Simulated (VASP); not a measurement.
# CrB2: magnetic orders, part 2 of 3

Is CrB2 a ferromagnet or an antiferromagnet at this level? The start is a cell from a database of measured crystal structures.

VASP 6.6.1, plane waves and PAW; the level of theory is named at each step.

So far, largest spin moment in the PAW sphere (μB): step 2 (magnetic order, 3 atoms, start order ferro) 1.26.

### 3. Magnetic order, 6 atoms, start order antiferro q=(0,1/2,0)

This step: PBE, spin-polarised, from moments of both signs; plane waves and PAW (Cr_pv, B) (VASP 6.6.1).

System of this step: CrB2. Symmetry: P6/mmm, No. 191, hexagonal system. Conventional cell: a = 2.970 Å, b = 2.970 Å, c = 3.070 Å, α = 90.00°, β = 90.00°, γ = 120.00°. Nearest to Cr lie 12 B at 2.30 Å. Nearest to B lie 3 B at 1.71 Å and 6 Cr at 2.30 Å. Farther neighbours are not listed.

The input, INCAR:

```
SYSTEM = CrB2
PREC = Accurate
ENCUT = 390
EDIFF = 1E-06
NELM = 150
ISMEAR = -1
SIGMA = 0.05
LREAL = .FALSE.
ALGO = Normal
GGA = PE
NBANDS = 27
ISPIN = 2
MAGMOM = 2.5 -2.5 0 0 0 0
LASPH = .TRUE.
LMAXMIX = 4
LORBIT = 11
LWAVE = .FALSE.
LCHARG = .TRUE.
KPAR = 4
AMIX = 0.2
BMIX = 1E-04
AMIX_MAG = 0.8
BMIX_MAG = 1E-04
```

The input, POSCAR:

```
CrB2
1.0
    2.9700000000      0.0000000000      0.0000000000
   -2.9700000000      5.1441908984      0.0000000000
    0.0000000000      0.0000000000      3.0700000000
Cr B
2 4
Direct
    0.0000000000      0.0000000000      0.0000000000
    0.0000000000      0.5000000000      0.0000000000
    0.3333333333      0.3333333334      0.5000000000
    0.3333333333      0.8333333333      0.5000000000
    0.6666666667      0.1666666666      0.5000000000
    0.6666666667      0.6666666666      0.5000000000
```

The input, KPOINTS:

```
Automatic mesh
0
Gamma
14 7 12
0 0 0
```

PAW data sets: Cr_pv and B (PBE family, release 64).

Command:

```
mpirun -np 4 vasp_std
```

The program printed:

```text
[banner, memory and clock lines left out]
running    4 mpi-ranks, on    1 nodes
 distrk:  each k-point on    1 cores,    4 groups
 distr:  one band on    1 cores,    1 groups

 POSCAR found type information on POSCAR CrB
 POSCAR found :  2 types and       6 ions
 LDA part: xc-table for (Slater+PW92), standard interpolation
 POSCAR, INCAR and KPOINTS ok, starting setup
 FFT: planning ... GRIDC
 FFT: planning ... GRID_SOFT
 FFT: planning ... GRID
 WAVECAR not read
 entering main loop
       N       E                     dE             d eps       ncg     rms          rms(c)
DAV:   1     0.297699150189E+03    0.29770E+03   -0.15977E+04 24544   0.119E+03
DAV:   2    -0.401881435145E+02   -0.33789E+03   -0.32482E+03 24470   0.386E+02
DAV:   3    -0.592149957588E+02   -0.19027E+02   -0.18543E+02 29515   0.960E+01
DAV:   4    -0.596402659968E+02   -0.42527E+00   -0.42243E+00 29190   0.131E+01
DAV:   5    -0.596512569396E+02   -0.10991E-01   -0.10983E-01 32334   0.203E+00    0.343E+01
DAV:   6    -0.478560424415E+02    0.11795E+02   -0.56063E+01 30949   0.560E+01    0.856E+00
DAV:   7    -0.480571070545E+02   -0.20106E+00   -0.29089E+00 26871   0.123E+01    0.773E+00
DAV:   8    -0.480283247799E+02    0.28782E-01   -0.10733E-01 32893   0.220E+00    0.537E+00
DAV:   9    -0.480020007099E+02    0.26324E-01   -0.14427E-01 26574   0.363E+00    0.166E+00
DAV:  10    -0.480077417791E+02   -0.57411E-02   -0.87132E-03 30632   0.785E-01    0.569E-01
DAV:  11    -0.480061771350E+02    0.15646E-02   -0.56628E-03 27881   0.560E-01    0.294E-01
DAV:  12    -0.480059064643E+02    0.27067E-03   -0.11930E-03 29172   0.280E-01    0.131E-01
DAV:  13    -0.480058772880E+02    0.29176E-04   -0.23793E-04 31160   0.118E-01    0.404E-02
DAV:  14    -0.480058718530E+02    0.54349E-05   -0.26375E-05 30603   0.310E-02    0.173E-02
DAV:  15    -0.480058707061E+02    0.11469E-05   -0.37488E-06 21823   0.112E-02    0.104E-02
DAV:  16    -0.480058697495E+02    0.95669E-06   -0.28094E-06 17533   0.101E-02
   1 F= -.48005870E+02 E0= -.47992883E+02  d E =-.259731E-01  mag=     0.0000
```

The job ended after 52 s (4 MPI ranks of Intel Xeon 6975P-C (Granite Rapids), shared host; peak memory 1.4 GiB; 3.4 min of CPU time).

From OUTCAR (step 3):

```text
  LATTYP: Found a simple orthorhombic cell.
 ALAT       =     2.9700000000
 B/A-ratio  =     1.0336700337
 C/A-ratio  =     1.7320508075

 Subroutine GETGRP returns: Found  8 space group operations
 (whereof  8 operations were pure point group operations)

The static configuration has the point symmetry D_2h.

 Found    224 irreducible k-points:

   k-points           NKPTS =    224   k-points in BZ     NKDIM =    224   number of bands    NBANDS=     27

   dimension x,y,z NGX =    20 NGY =   40 NGZ =   20
   dimension x,y,z NGXF=    40 NGYF=   80 NGZF=   40

   ENCUT  =  390.0 eV  28.66 Ry    5.35 a.u.   4.78  9.56  4.94*2*pi/ulx,y,z

   NELECT =      36.0000    total number of electrons

 E-fermi :  10.3785

 spin component 1
 k-point     1 :       0.0000    0.0000    0.0000
  band No.  band energies     occupation
    ...
     14       6.8029      1.00000
     15       7.5787      1.00000
     16       7.6202      1.00000
     17       9.6944      1.00000
     18      10.3062      0.80932
     19      10.6169      0.00843
     20      10.7602      0.00048
     21      11.4802      0.00000
     22      12.7847      0.00000
     23      12.8853      0.00000
    ...

 k-point     2 :       0.0714    0.0000    0.0000
  band No.  band energies     occupation
    ...
     14       7.0145      1.00000
     15       7.4602      1.00000
     16       7.9645      1.00000
     17       9.5773      1.00000
     18      10.3191      0.76624
     19      10.6631      0.00336
     20      10.7022      0.00154
     21      11.4041      0.00000
     22      12.4238      0.00000
     23      12.5234      0.00000
    ...

 k-point     3 :       0.1429   -0.0000    0.0000
  band No.  band energies     occupation
    ...
     15       7.2008      1.00000
     16       8.6159      1.00000
     17       9.2185      1.00000
     18      10.2548      0.92233
     19      10.3613      0.58505
     20      11.1715      0.00000
     21      11.2632      0.00000
     22      11.8134      0.00000
     23      11.9249      0.00000
     24      14.5121      0.00000
    ...

 k-point     4 :       0.2143   -0.0000    0.0000
  band No.  band energies     occupation
    ...
     15       7.2727      1.00000
     16       8.8923      1.00000
     17       9.1038      1.00000
     18       9.9842      0.99962
     19      10.1664      0.98582
     20      11.1547      0.00000
     21      11.3942      0.00000
     22      11.4896      0.00000
     23      11.8703      0.00000
     24      14.8849      0.00000
    ...

  Total       -0.8957483     -1.8847353     -1.2534699      0.0000000      0.0000000      0.0000000
  in kB      -30.5974109    -64.3797149    -42.8166418      0.0000000      0.0000000      0.0000000
  external PRESSURE =     -45.9312559 kB  Pullay stress =       0.0000000 kB

  energy-cutoff  :      390.00
  volume of cell :       46.90
      direct lattice vectors                 reciprocal lattice vectors
     2.970000000  0.000000000  0.000000000     0.336700337  0.194394030  0.000000000
    -2.970000000  5.144190898  0.000000000     0.000000000  0.194394030  0.000000000
     0.000000000  0.000000000  3.070000000     0.000000000  0.000000000  0.325732899

 POSITION                                       TOTAL-FORCE (eV/Angst)
 -----------------------------------------------------------------------------------
      0.00000      0.00000      0.00000         0.000000      0.000000     -0.000000
     -1.48500      2.57210      0.00000         0.000000      0.000000     -0.000000
     -0.00000      1.71473      1.53500        -0.000000      0.003786      0.000000
     -1.48500      4.28683      1.53500        -0.000000      0.003786      0.000000
      1.48500      0.85737      1.53500         0.000000     -0.003786      0.000000
      0.00000      3.42946      1.53500         0.000000     -0.003786      0.000000
 -----------------------------------------------------------------------------------
    total drift:                               -0.000000      0.000000      0.000000

  FREE ENERGIE OF THE ION-ELECTRON SYSTEM (eV)
  ---------------------------------------------------
  free  energy   TOTEN  =       -48.0058697495 eV

  energy  without entropy=      -47.9798966365  energy(sigma->0) =      -47.99288319

 total charge
# of ion       s       p       d       tot
------------------------------------------
    1        0.275   6.345   4.345  10.965
    2        0.275   6.345   4.345  10.965
    3        0.687   1.342   0.000   2.029
    4        0.687   1.342   0.000   2.029
    5        0.687   1.342   0.000   2.029
    6        0.687   1.342   0.000   2.029
--------------------------------------------------
tot          3.298  18.056   8.690  30.044

 magnetization (x)
# of ion       s       p       d       tot
------------------------------------------
    1        0.013   0.017   1.336   1.366
    2       -0.013  -0.017  -1.336  -1.366
    3        0.002   0.008   0.000   0.010
    4       -0.002  -0.008   0.000  -0.010
    5       -0.002  -0.008   0.000  -0.010
    6        0.002   0.008   0.000   0.010
--------------------------------------------------
tot          0.000   0.000   0.000   0.000

[... 6 further parts left out ...]
```

The magnetic state follows from one typed start and may not be the lowest.

This step gave:

| Quantity | Value |
| --- | --- |
| electronic cycles | 16 |
| electrons | 36 |
| free energy (TOTEN) | -48.01 eV |
| energy at zero smearing | -47.99 eV |
| Fermi energy | 10.38 eV |

Spin moment in the PAW sphere by atom:

```tsv
atom	spin moment in the PAW sphere (μB)
Cr1	1.37
Cr2	-1.37
B3	0.01
B4	-0.01
B5	-0.01
B6	0.01
```

Spin density in the ab plane at fractional z = 0.500, with atoms of B within 0.2 Å of it.

Values in units of 1e-2 e/Å³, 24 rows by 15 columns, each cell a mean:
```
 0.8  0.4  0.0 -0.4 -0.7 -0.9 -1.0 -1.1 -1.1 -0.9 -0.7 -0.4  0.0  0.5  0.8
-0.1 -0.4 -0.7 -0.9 -1.0 -0.9 -0.7 -0.8 -1.0 -1.0 -0.8 -0.6 -0.3 -0.1  0.0
-0.9 -1.0 -1.2 -1.3 -1.1 -0.5 -0.4 -0.9 -1.3 -1.2 -1.1 -1.0 -0.9 -0.8 -0.8
-1.4 -1.3 -1.3 -1.2 -0.7 -0.3 -0.6 -1.1 -1.3 -1.4 -1.4 -1.5 -1.6 -1.6 -1.5
-1.1 -0.8 -0.4  0.1  0.6  0.6  0.0 -0.5 -0.9 -1.3 -1.7 -2.1 -2.2 -2.0 -1.6
-0.1  0.5  1.1  1.7  1.9  1.5  0.8  0.2 -0.3 -0.9 -1.6 -2.0 -1.9 -1.3 -0.7
 1.0  1.5  1.9  2.2  2.1  1.7  1.2  0.8  0.4 -0.2 -0.8 -0.9 -0.4  0.1  0.6
 1.4  1.6  1.8  1.8  1.7  1.5  1.4  1.3  1.0  0.5  0.1  0.4  1.0  1.2  1.3
 1.0  1.0  1.0  1.0  1.1  1.2  1.3  1.3  1.0  0.4  0.5  1.0  1.3  1.3  1.1
 0.3  0.1  0.2  0.4  0.6  0.9  1.0  1.1  0.8  0.6  0.8  1.0  1.0  0.8  0.5
-0.6 -0.7 -0.4  0.0  0.4  0.7  0.9  1.0  1.0  1.0  0.9  0.8  0.5  0.1 -0.3
-1.2 -1.0 -0.5  0.0  0.4  0.7  1.0  1.1  1.1  1.0  0.7  0.5  0.1 -0.4 -0.9
-0.8 -0.4  0.0  0.4  0.7  0.9  1.0  1.1  1.1  0.9  0.7  0.4  0.0 -0.5 -0.8
 0.1  0.4  0.7  0.9  1.0  0.9  0.7  0.8  1.0  1.0  0.8  0.6  0.3  0.1  0.0
 0.9  1.0  1.2  1.3  1.1  0.5  0.4  0.9  1.3  1.2  1.1  1.0  0.9  0.8  0.8
 1.4  1.3  1.3  1.2  0.7  0.3  0.6  1.1  1.3  1.4  1.4  1.5  1.6  1.6  1.5
 1.1  0.8  0.4 -0.1 -0.6 -0.6  0.0  0.5  0.9  1.3  1.7  2.1  2.2  2.0  1.6
 0.1 -0.5 -1.1 -1.7 -1.9 -1.5 -0.8 -0.2  0.3  0.9  1.6  2.0  1.9  1.3  0.7
-1.0 -1.5 -1.9 -2.2 -2.1 -1.7 -1.2 -0.8 -0.4  0.2  0.8  0.9  0.4 -0.1 -0.6
-1.4 -1.6 -1.8 -1.8 -1.7 -1.5 -1.4 -1.3 -1.0 -0.5 -0.1 -0.4 -1.0 -1.2 -1.3
-1.0 -1.0 -1.0 -1.0 -1.1 -1.2 -1.3 -1.3 -1.0 -0.4 -0.5 -1.0 -1.3 -1.3 -1.1
-0.3 -0.1 -0.2 -0.4 -0.6 -0.9 -1.0 -1.1 -0.8 -0.6 -0.8 -1.0 -1.0 -0.8 -0.5
 0.6  0.7  0.4  0.0 -0.4 -0.7 -0.9 -1.0 -1.0 -1.0 -0.9 -0.8 -0.5 -0.1  0.3
 1.2  1.0  0.5  0.0 -0.4 -0.7 -1.0 -1.1 -1.1 -1.0 -0.7 -0.5 -0.1  0.4  0.9
```
Columns run along a (3.0 Å), rows up along b (5.9 Å). Atoms in or near the plane, at fractional coordinates: B at (0.33, 0.33), B at (0.33, 0.83), B at (0.67, 0.17), B at (0.67, 0.67).

Valence density in the ab plane at fractional z = 0.500, with atoms of B within 0.2 Å of it. It is the smooth field of the valence electrons, not physical close to the nuclei.

Ten even steps from '_' (0.20 e/Å³) to '@' (0.87 e/Å³):
```
____..::==##@@@@@@##==::..____
__..::==**%%@@@@%%**==::..____
..::==**##%%##%%##**==::......
--==**####====####**==--::::::
++##%%%%==..==%%%%##++========
##@@@@##====##@@@@####******##
@@@@@@%%##%%@@@@@@@@%%####%%@@
@@@@%%####%%@@@@@@@@%%##%%@@@@
####******####@@@@##====##@@@@
++========++##%%%%==..==%%%%##
--::::::--==**####====####**==
........::==**##%%##%%##**==::
______..::==**%%@@@@%%**==::..
______..::==##@@@@@@##==::..__
______..--++##@@@@##++--..____
____..::==##@@@@@@##==::..____
__..::==**%%@@@@%%**==::..____
..::==**##%%##%%##**==::......
--==**####====####**==--::::::
++##%%%%==..==%%%%##++========
##@@@@##====##@@@@####******##
@@@@@@%%##%%@@@@@@@@%%####%%@@
@@@@%%####%%@@@@@@@@%%##%%@@@@
####******####@@@@##====##@@@@
++========++##%%%%==..==%%%%##
--::::::--==**####====####**==
........::==**##%%##%%##**==::
______..::==**%%@@@@%%**==::..
______..::==##@@@@@@##==::..__
______..--++##@@@@##++--..____
```
Columns run along a (3.0 Å), rows up along b (5.9 Å). Atoms in or near the plane, at fractional coordinates: B at (0.33, 0.33), B at (0.33, 0.83), B at (0.67, 0.17), B at (0.67, 0.67).

The largest moment at the end is 1.37 μB, and the moments of the cell sum to 0.00 μB.

### 4. Magnetic order, 6 atoms, start order antiferro q=(0,1/2,1/2)

INCAR: that of step 3 with these lines changed.

```diff
@@ -17,3 +17,3 @@
 LWAVE = .FALSE.
-LCHARG = .TRUE.
+LCHARG = .FALSE.
 KPAR = 4
```

The input, POSCAR:

```
CrB2
1.0
    2.9700000000      0.0000000000      0.0000000000
   -2.9700000000      5.1441908984      0.0000000000
   -1.4850000000      2.5720954492      3.0700000000
Cr B
2 4
Direct
    0.0000000000      0.0000000000      0.0000000000
    0.0000000000      0.5000000000      0.0000000000
    0.3333333333      0.0833333333      0.5000000000
    0.3333333333      0.5833333333      0.5000000000
    0.6666666667      0.9166666666      0.5000000000
    0.6666666667      0.4166666666      0.5000000000
```

The input, KPOINTS:

```
Automatic mesh
0
Gamma
14 14 14
0 0 0
```

Command:

```
mpirun -np 4 vasp_std
```

The program printed:

```text
[... set-up lines as in an earlier step ...]
 entering main loop
       N       E                     dE             d eps       ncg     rms          rms(c)
DAV:   1     0.297759528413E+03    0.29776E+03   -0.15989E+04 46880   0.119E+03
DAV:   2    -0.403325655576E+02   -0.33809E+03   -0.32536E+03 46574   0.385E+02
DAV:   3    -0.592270642870E+02   -0.18894E+02   -0.18411E+02 56060   0.959E+01
DAV:   4    -0.596554195699E+02   -0.42836E+00   -0.42447E+00 56476   0.130E+01
[...]
DAV:  14    -0.479042963657E+02   -0.85540E-06   -0.18354E-05 58696   0.287E-02    0.199E-02
DAV:  15    -0.479042937963E+02    0.25694E-05   -0.99313E-06 58975   0.204E-02    0.117E-02
DAV:  16    -0.479042937078E+02    0.88477E-07   -0.27640E-06 37161   0.132E-02
   1 F= -.47904294E+02 E0= -.47889985E+02  d E =-.286175E-01  mag=    -0.0000
```

Run time: 2 min. Hardware: 4 MPI ranks; peak memory 2.3 GiB; 8 min of CPU time.

OUTCAR, selected parts (step 4):

```text
  Total        0.9047787     -1.3172199     -2.4830171     -0.0000000      0.0000000      0.0000000
  in kB       30.9058744    -44.9942454    -84.8161197     -0.0000000      0.0000000      0.0000000
  external PRESSURE =     -32.9681636 kB  Pullay stress =       0.0000000 kB

 POSITION                                       TOTAL-FORCE (eV/Angst)
 -----------------------------------------------------------------------------------
      0.00000      0.00000      0.00000        -0.000000      0.000000      0.000000
     -1.48500      2.57210      0.00000        -0.000000     -0.000000      0.000000
      0.00000      1.71473      1.53500         0.000000     -0.047840     -0.000000
     -1.48500      4.28683      1.53500         0.000000     -0.047840      0.000000
     -1.48500      6.00156      1.53500        -0.000000      0.047840     -0.000000
      0.00000      3.42946      1.53500        -0.000000      0.047840     -0.000000
 -----------------------------------------------------------------------------------
    total drift:                               -0.000000      0.000000      0.000000

  FREE ENERGIE OF THE ION-ELECTRON SYSTEM (eV)
  ---------------------------------------------------
  free  energy   TOTEN  =       -47.9042937078 eV

  energy  without entropy=      -47.8756761776  energy(sigma->0) =      -47.88998494

 magnetization (x)
# of ion       s       p       d       tot
------------------------------------------
    1        0.007   0.015   1.465   1.488
    2       -0.007  -0.015  -1.465  -1.488
    3        0.000   0.000   0.000   0.000
    4        0.000   0.000   0.000   0.000
    5        0.000   0.000   0.000   0.000
    6        0.000   0.000   0.000   0.000
--------------------------------------------------
tot          0.000   0.000   0.000   0.000

[... 3 further parts left out ...]
[key lines of the parts left out:]
E-fermi :  10.4453
```

The largest moment at the end is 1.49 μB, and the moments of the cell sum to 0.00 μB.

### 5. Magnetic order, 6 atoms, start order antiferro q=(0,0,1/2)

INCAR is that of step 4.

The input, POSCAR:

```
CrB2
1.0
    2.9700000000      0.0000000000      0.0000000000
   -1.4850000000      2.5720954492      0.0000000000
    0.0000000000      0.0000000000      6.1400000000
Cr B
2 4
Direct
    0.0000000000      0.0000000000      0.0000000000
    0.0000000000      0.0000000000      0.5000000000
    0.3333333333      0.6666666667      0.2500000000
    0.3333333333      0.6666666667      0.7500000000
    0.6666666667      0.3333333333      0.2500000000
    0.6666666667      0.3333333333      0.7500000000
```

The input, KPOINTS:

```
Automatic mesh
0
Gamma
14 14 6
0 0 0
```

Command:

```
mpirun -np 4 vasp_std
```

The program printed:

```text
[... set-up lines as in an earlier step ...]
 entering main loop
       N       E                     dE             d eps       ncg     rms          rms(c)
DAV:   1     0.297692270108E+03    0.29769E+03   -0.16004E+04 10480   0.119E+03
DAV:   2    -0.401368069015E+02   -0.33783E+03   -0.32517E+03 10510   0.386E+02
DAV:   3    -0.591494838941E+02   -0.19013E+02   -0.18546E+02 12553   0.959E+01
DAV:   4    -0.596012474220E+02   -0.45176E+00   -0.44760E+00 12302   0.132E+01
[...]
DAV:  14    -0.478653609790E+02    0.26049E-04   -0.18271E-04 11568   0.111E-01    0.269E-02
DAV:  15    -0.478653617663E+02   -0.78729E-06   -0.13003E-05 13121   0.227E-02    0.212E-02
DAV:  16    -0.478653610484E+02    0.71787E-06   -0.57194E-06 11910   0.151E-02
   1 F= -.47865361E+02 E0= -.47839773E+02  d E =-.511752E-01  mag=     0.0000
```

It took 24 s on 4 MPI ranks; peak memory 0.91 GiB.

Parts of OUTCAR (step 5):

```text
  Total        0.6268874      0.6268874     -4.0219509      0.0000000      0.0000000      0.0000000
  in kB       21.4135293     21.4135293   -137.3837747      0.0000000      0.0000000      0.0000000
  external PRESSURE =     -31.5189054 kB  Pullay stress =       0.0000000 kB

 POSITION                                       TOTAL-FORCE (eV/Angst)
 -----------------------------------------------------------------------------------
      0.00000      0.00000      0.00000        -0.000000     -0.000000      0.000000
      0.00000      0.00000      3.07000        -0.000000     -0.000000      0.000000
     -0.00000      1.71473      1.53500         0.000000      0.000000     -0.000000
     -0.00000      1.71473      4.60500         0.000000      0.000000      0.000000
      1.48500      0.85737      1.53500        -0.000000     -0.000000      0.000000
      1.48500      0.85737      4.60500        -0.000000     -0.000000      0.000000
 -----------------------------------------------------------------------------------
    total drift:                               -0.000000      0.000000      0.000000

  FREE ENERGIE OF THE ION-ELECTRON SYSTEM (eV)
  ---------------------------------------------------
  free  energy   TOTEN  =       -47.8653610484 eV

  energy  without entropy=      -47.8141858686  energy(sigma->0) =      -47.83977346

 magnetization (x)
# of ion       s       p       d       tot
------------------------------------------
    1        0.009   0.010   1.467   1.486
    2       -0.009  -0.010  -1.467  -1.486
    3        0.000   0.000   0.000   0.000
    4        0.000   0.000   0.000   0.000
    5        0.000   0.000   0.000   0.000
    6        0.000   0.000   0.000   0.000
--------------------------------------------------
tot          0.000   0.000  -0.000  -0.000

[... 3 further parts left out ...]
[key lines of the parts left out:]
E-fermi :  10.3109
```

The largest moment at the end is 1.49 μB, and the moments of the cell sum to 0.00 μB.

(Continued in part 3 of 3.)

[Lines on the potential files, build, host, timing and source positions are cut from VASP's logs without a mark.]

[Logs are printed without paths, hosts, clocks, repeated set-up lines and the standing remarks that a program may print on its own settings, such as how far it seeks lower states.]

[Hosts, paths, dates, database ids (printed as entryN), source tags and the programs' standing remarks are cut or masked in the printed files.]

[Runs that stopped without an error message from VASP are left out.]

[In band tables of VASP the shares of atoms and orbitals are scaled to a sum of 1 inside the atoms' spheres.]
